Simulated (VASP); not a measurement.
# TaO3 (Pm-3m) in VASP: a series of runs

The runs below take TaO3 through single point, with r2SCAN.

Program: VASP 6.6.1. These are calculated values, not measurements. Logs are shortened: lines on timing, memory, paths and dates and some standing lists are left out, and cuts for length are marked.

## 1. The cell of the first run

Symmetry: Pm-3m, No. 221, cubic system. Conventional cell: a = 3.960 Å, b = 3.960 Å, c = 3.960 Å, α = 90.00°, β = 90.00°, γ = 90.00°. Ta (site symmetry m-3m) has 6 O at 1.98 Å within 2.6 Å. O (site symmetry 4/mmm) has 2 Ta at 1.98 Å within 2.6 Å.

## 2. Single point, r2SCAN, collinear spin, ferromagnetic start

File POSCAR:

```
TaO3
1.0
    3.9603443700      0.0000000000      0.0000000000
    0.0000000000      3.9603443700      0.0000000000
    0.0000000000      0.0000000000      3.9603443700
Ta O
1 3
Direct
    0.5000000000      0.5000000000      0.5000000000
    0.0000000000      0.5000000000      0.5000000000
    0.5000000000      0.5000000000      0.0000000000
    0.5000000000      0.0000000000      0.5000000000
```

File INCAR.step1:

```
ALGO     = Normal         # electronic algorithm
EDIFF    = 1E-4           # SCF threshold, eV
ENCUT    = 520            # plane-wave cutoff, eV
GGA      = PE             # functional
ISMEAR   = 0              # smearing method
ISPIN    = 2              # spin polarisation
LASPH    = T              # aspherical terms in the spheres
LCHARG   = F              # write CHGCAR
LMAXMIX  = 4              # l up to which the mixer works
LREAL    = F              # projectors in reciprocal space
LWAVE    = T              # write WAVECAR
MAGMOM   = 0 0.39 0.39 0.39 # initial moments
NBANDS   = 26             # bands
NELM     = 150            # most SCF steps
PREC     = Accurate       # precision mode
SIGMA    = 0.1            # smearing width, eV
```

File INCAR.step2:

```
ALGO     = Normal         # electronic algorithm
EDIFF    = 1E-7           # SCF threshold, eV
ENCUT    = 520            # plane-wave cutoff, eV
ISIF     = 2              # what is computed and relaxed
ISMEAR   = 0              # smearing method
ISPIN    = 2              # spin polarisation
ISTART   = 1            
LASPH    = T              # aspherical terms in the spheres
LCHARG   = F              # write CHGCAR
LMAXMIX  = 4              # l up to which the mixer works
LMIXTAU  = T            
LORBIT   = 11             # projections on sites
LREAL    = F              # projectors in reciprocal space
LWAVE    = F              # write WAVECAR
MAGMOM   = 0 0.39 0.39 0.39 # initial moments
METAGGA  = R2SCAN         # meta-GGA
NBANDS   = 26             # bands
NELM     = 150            # most SCF steps
PREC     = Accurate       # precision mode
SIGMA    = 0.1            # smearing width, eV
```

File KPOINTS:

```
k-points
0
Gamma
  6 6 6
```

Potentials or basis: VASP PAW PBE potentials, release 64 (Ta_pv, O).

Started as:

```
$ cat potpaw_PBE.64/Ta_pv/POTCAR potpaw_PBE.64/O/POTCAR > POTCAR
$ cp INCAR.step1 INCAR
$ mpirun -np 1 vasp_std > vasp.out
$ cp INCAR.step2 INCAR
$ mpirun -np 1 vasp_std > vasp.out
```

OUTCAR:

```text
EDIFF = 1E-7
   ENCUT = 520
   ISIF = 2
   ISMEAR = 0
   ISPIN = 2
   ISTART = 1
   LASPH = T
   LORBIT = 11
   LREAL = F
   METAGGA = R2SCAN
   NELM = 150
   PREC = Accurate

 ion  position               nearest neighbor table
   1  0.500  0.500  0.500-   2 1.98   3 1.98   4 1.98   3 1.98   4 1.98   2 1.98
   2  0.000  0.500  0.500-   1 1.98   1 1.98
   3  0.500  0.500  0.000-   1 1.98   1 1.98
   4  0.500  0.000  0.500-   1 1.98   1 1.98

  LATTYP: Found a simple cubic cell.
 ALAT       =     3.9603443700

  Lattice vectors:

 A1 = (   3.9603443700,   0.0000000000,   0.0000000000)
 A2 = (   0.0000000000,   3.9603443700,   0.0000000000)
 A3 = (   0.0000000000,   0.0000000000,   3.9603443700)

Analysis of symmetry for initial positions (statically):
=====================================================================
 Subroutine PRICEL returns:
 Original cell was already a primitive cell.

 Routine SETGRP: Setting up the symmetry group for a
 simple cubic supercell.

 Subroutine GETGRP returns: Found 48 space group operations
 (whereof 48 operations were pure point group operations)
 out of a pool of 48 trial point group operations.

The static configuration has the point symmetry O_h .

Analysis of symmetry for dynamics (positions and initial velocities):
=====================================================================
 Subroutine PRICEL returns:
 Original cell was already a primitive cell.

 Routine SETGRP: Setting up the symmetry group for a
 simple cubic supercell.

 Subroutine GETGRP returns: Found 48 space group operations
 (whereof 48 operations were pure point group operations)
 out of a pool of 48 trial point group operations.

The dynamic configuration has the point symmetry O_h .

Analysis of structural, dynamic, and magnetic symmetry:
=====================================================================
 Subroutine PRICEL returns:
 Original cell was already a primitive cell.

 Routine SETGRP: Setting up the symmetry group for a
 simple cubic supercell.

 Subroutine GETGRP returns: Found 48 space group operations
 (whereof 48 operations were pure point group operations)
 out of a pool of 48 trial point group operations.

The overall configuration has the point symmetry O_h .

 Subroutine INISYM returns: Found 48 space group operations
 (whereof 48 operations are pure point group operations),
 and found     1 'primitive' translations

----------------------------------------------------------------------------------------

                                     Primitive cell

  volume of cell :      62.1153

  direct lattice vectors                    reciprocal lattice vectors
     3.960344370  0.000000000  0.000000000     0.252503294  0.000000000  0.000000000
     0.000000000  3.960344370  0.000000000     0.000000000  0.252503294  0.000000000
     0.000000000  0.000000000  3.960344370     0.000000000  0.000000000  0.252503294

  length of vectors
     3.960344370  3.960344370  3.960344370     0.252503294  0.252503294  0.252503294

  position of ions in fractional coordinates (direct lattice)
     0.500000000  0.500000000  0.500000000
     0.000000000  0.500000000  0.500000000
     0.500000000  0.500000000  0.000000000
     0.500000000  0.000000000  0.500000000

  ion indices of the primitive-cell ions
   primitive index   ion index
                 1           1
                 2           2
                 3           3
                 4           4

----------------------------------------------------------------------------------------

 KPOINTS: k-points

Automatic generation of k-mesh.
 Grid dimensions read from file:
 generate k-points for:    6    6    6

 Generating k-lattice:

  Cartesian coordinates                     Fractional coordinates (reciprocal lattice)
     0.042083882  0.000000000  0.000000000     0.166666667  0.000000000  0.000000000
     0.000000000  0.042083882  0.000000000     0.000000000  0.166666667  0.000000000
     0.000000000  0.000000000  0.042083882     0.000000000  0.000000000  0.166666667

  Length of vectors
     0.042083882  0.042083882  0.042083882

  Shift w.r.t. Gamma in fractional coordinates (k-lattice)
     0.000000000  0.000000000  0.000000000

 Subroutine IBZKPT returns following result:
 ===========================================

 Found     20 irreducible k-points:

 Following reciprocal coordinates:
            Coordinates               Weight
  0.000000  0.000000  0.000000      1.000000
  0.166667  0.000000  0.000000      6.000000
  0.333333  0.000000  0.000000      6.000000
  0.500000  0.000000  0.000000      3.000000
  0.166667  0.166667  0.000000     12.000000
  0.333333  0.166667  0.000000     24.000000
[... 12 lines left out ...]
  0.500000  0.500000  0.333333      6.000000
  0.500000  0.500000  0.500000      1.000000
   k-points           NKPTS =     20   k-points in BZ     NKDIM =     20   number of bands    NBANDS=     26
   number of dos      NEDOS =    301   number of ions     NIONS =      4
   total plane-waves  NPLWV =  27000
   dimension x,y,z NGX =    30 NGY =   30 NGZ =   30
   dimension x,y,z NGXF=    60 NGYF=   60 NGZF=   60
   ions per type =               1   3
   NGX,Y,Z   is equivalent  to a cutoff of  12.59, 12.59, 12.59 a.u.
   NGXF,Y,Z  is equivalent  to a cutoff of  25.19, 25.19, 25.19 a.u.
 SYSTEM =  unknown system
   PREC   = accura    normal or accurate (medium, high low for compatibility)
   ISTART =      1    job   : 0-new  1-cont  2-samecut
   ICHARG =      0    charge: 1-file 2-atom 10-const
   ISPIN  =      2    spin polarized calculation?
   LNONCOLLINEAR =      F non collinear calculations
   LSORBIT =      F    spin-orbit coupling
   LASPH  =      T    aspherical Exc in radial PAW
   ENCUT  =  520.0 eV  38.22 Ry    6.18 a.u.   7.36  7.36  7.36*2*pi/ulx,y,z
   NELM   =    150;   NELMIN=  2; NELMDL=  0     # of ELM steps
   EDIFF  = 0.1E-06   stopping-criterion for ELM
   LREAL  =      F    real-space projection
   EDIFFG = 0.1E-05   stopping-criterion for IOM
   NSW    =      0    number of steps for IOM
   IBRION =     -1    ionic relax: 0-MD 1-quasi-New 2-CG
   NFREE  =      0    steps in history (QN), initial steepest desc. (CG)
   ISIF   =      2    stress and relaxation
   ISYM   =      2    0-nonsym 1-usesym 2-fastsym
   POTIM  = 0.5000    time-step for ionic-motion
   TEBEG  =    0.0;   TEEND  =   0.0 temperature during run
   PSTRESS=    0.0 pullay stress
   NELECT =      29.0000    total number of electrons
   NUPDOWN=      -1.0000    fix difference up-down
   EMIN   =  10.00;   EMAX   =-10.00  energy-range for DOS
   EFERMI =   0.00;   METHOD = LEGACY
   ISMEAR =     0;   SIGMA  =   0.10  broadening in eV -4-tet -1-fermi 0-gaus
   EFERMI_NEDOS =   21; number of points for ismear=-14 and -15
   IALGO  =     38    algorithm
   IMIX   =      4    mixing-type and parameters
     AMIX     =   0.40;   BMIX     =  1.00
     AMIX_MAG =   1.60;   BMIX_MAG =  1.00
  volume/ion in A,a.u.               =      15.53       104.79
  Fermi-wavevector in a.u.,A,eV,Ry     =   1.270012  2.399975 21.945257  1.612931
  Thomas-Fermi vector in A             =   2.403022
   LORBIT       =     11    0 simple, 1 ext, 2 COOP (PROOUT), +10 PAW based schemes
   METAGGA = R2SCAN    functional components
   LHFCALC =     F    Hartree Fock is set to
   AEXX    =    0.0000 exact exchange contribution
   IVDW    =     0    specifies the selected vdW correction
   LEPSILON=     F    determine dielectric tensor
   LRPA    =     F    only Hartree local field effects (RPA)
 spin polarized calculation
 Gauss-broadening in eV      SIGMA  =   0.10
  energy-cutoff  :      520.00
  volume of cell :       62.12
 maximum number of plane-waves:      1743
 NGX is ok and might be reduce to    30
   NGX = 15   NGY = 15   NGZ = 15

 number of electron      28.9999984 magnetization       0.9999763

 Free energy of the ion-electron system (eV)
  ---------------------------------------------------
  ext. energy  EPLUGINS =         0.00000000
  ---------------------------------------------------
  free energy    TOTEN  =       -76.10627393 eV

  energy without entropy =      -76.09538915  energy(sigma->0) =      -76.10083154

 E-fermi :  -1.2215     XC(G=0):  -9.7183

 val. band max:       -1.2442773331   @ k =   0.3333   0.1667   0.0000
 cond. band min:      -1.2100808163   @ k =   0.1667   0.1667   0.1667
 fundamental gap:      0.0341965168
 Fermi energy:        -1.2215458066

 spin component 1

 k-point     1 :       0.0000    0.0000    0.0000
  band No.  band energies     occupation
      1     -36.1189      1.00000
      2     -36.1188      1.00000
      3     -36.1188      1.00000
      4     -20.0404      1.00000
      5     -19.4123      1.00000
      6     -19.4123      1.00000
[... 18 lines left out ...]
     25      15.7781      0.00000
     26      15.7781      0.00000
[... 527 lines left out ...]
      3     -36.2252      1.00000
      4     -18.3901      1.00000
      5     -18.3901      1.00000
      6     -18.3901      1.00000
[... 18 lines left out ...]
     25      13.4440      0.00000
     26      13.9731      0.00000
 Fermi energy:        -1.2215458066

 spin component 2

 k-point     1 :       0.0000    0.0000    0.0000
  band No.  band energies     occupation
      1     -36.2264      1.00000
      2     -36.2264      1.00000
      3     -36.2263      1.00000
      4     -19.3403      1.00000
      5     -18.6669      1.00000
      6     -18.6669      1.00000
[... 18 lines left out ...]
     25      16.0264      0.00000
     26      16.0264      0.00000
[... 528 lines left out ...]
      4     -17.5982      1.00000
      5     -17.5982      1.00000
      6     -17.5982      1.00000
[... 18 lines left out ...]
     25      13.4559      0.00000
     26      14.2285      0.00000

------------------------ aborting loop because EDIFF is reached ----------------------------------------

  FORCE on cell =-STRESS in cart. coord.  units (eV):
  Direction    XX          YY          ZZ          XY          YZ          ZX
  --------------------------------------------------------------------------------------
  -------------------------------------------------------------------------------------
  Total       -1.5792202     -1.5792202     -1.5792202      0.0000000     -0.0000000      0.0000000
  in kB      -40.7337525    -40.7337525    -40.7337525      0.0000000     -0.0000000      0.0000000
  external PRESSURE =     -40.7337525 kB  Pullay stress =       0.0000000 kB

 VOLUME and BASIS-vectors are now :
 -----------------------------------------------------------------------------
  energy-cutoff  :      520.00
  volume of cell :       62.12
      direct lattice vectors                 reciprocal lattice vectors
     3.960344370  0.000000000  0.000000000     0.252503294  0.000000000  0.000000000
     0.000000000  3.960344370  0.000000000     0.000000000  0.252503294  0.000000000
     0.000000000  0.000000000  3.960344370     0.000000000  0.000000000  0.252503294

 POSITION                                       TOTAL-FORCE (eV/Angst)
 -----------------------------------------------------------------------------------
      1.98017      1.98017      1.98017         0.000000      0.000000      0.000000
      0.00000      1.98017      1.98017         0.000000      0.000000      0.000000
      1.98017      1.98017      0.00000         0.000000      0.000000      0.000000
      1.98017      0.00000      1.98017         0.000000      0.000000      0.000000
 -----------------------------------------------------------------------------------
    total drift:                                0.000000      0.000000     -0.000000

  FREE ENERGIE OF THE ION-ELECTRON SYSTEM (eV)
  ---------------------------------------------------
  free  energy   TOTEN  =       -76.1062739278 eV

  energy  without entropy=      -76.0953891455  energy(sigma->0) =      -76.10083154

 total charge

# of ion       s       p       d       tot
------------------------------------------
    1        0.360   6.361   2.000   8.721
    2        1.582   3.450   0.000   5.031
    3        1.582   3.450   0.000   5.031
    4        1.582   3.450   0.000   5.031
--------------------------------------------------
tot          5.105  16.710   2.000  23.815

 magnetization (x)

# of ion       s       p       d       tot
------------------------------------------
    1       -0.006  -0.009  -0.128  -0.144
    2        0.006   0.329   0.000   0.335
    3        0.006   0.329   0.000   0.335
    4        0.006   0.329   0.000   0.335
--------------------------------------------------
tot          0.012   0.977  -0.128   0.861
```

It took 2.2 min on 1 thread of Intel Xeon Platinum 8488C (Sapphire Rapids), shared host; peak memory 0.22 GiB.

What came out:

```
Free energy                                           : -76.1063 eV
Pressure                                              : -4.1 GPa
Band gap on the k mesh                                : zero (filled and empty bands overlap)
Net moment                                            : 1.00 μB per cell
Site moments                                          : Ta -0.14; O +0.34 μB
Valence electrons inside the program's atomic spheres : Ta 8.72; O 5.03
```

Caveat: the PAW data sets were made with another functional, which shifts forces and pressure a little; spin-orbit coupling is left out, which moves the levels of the heavy elements.

(Continued in part 2 of 2.)
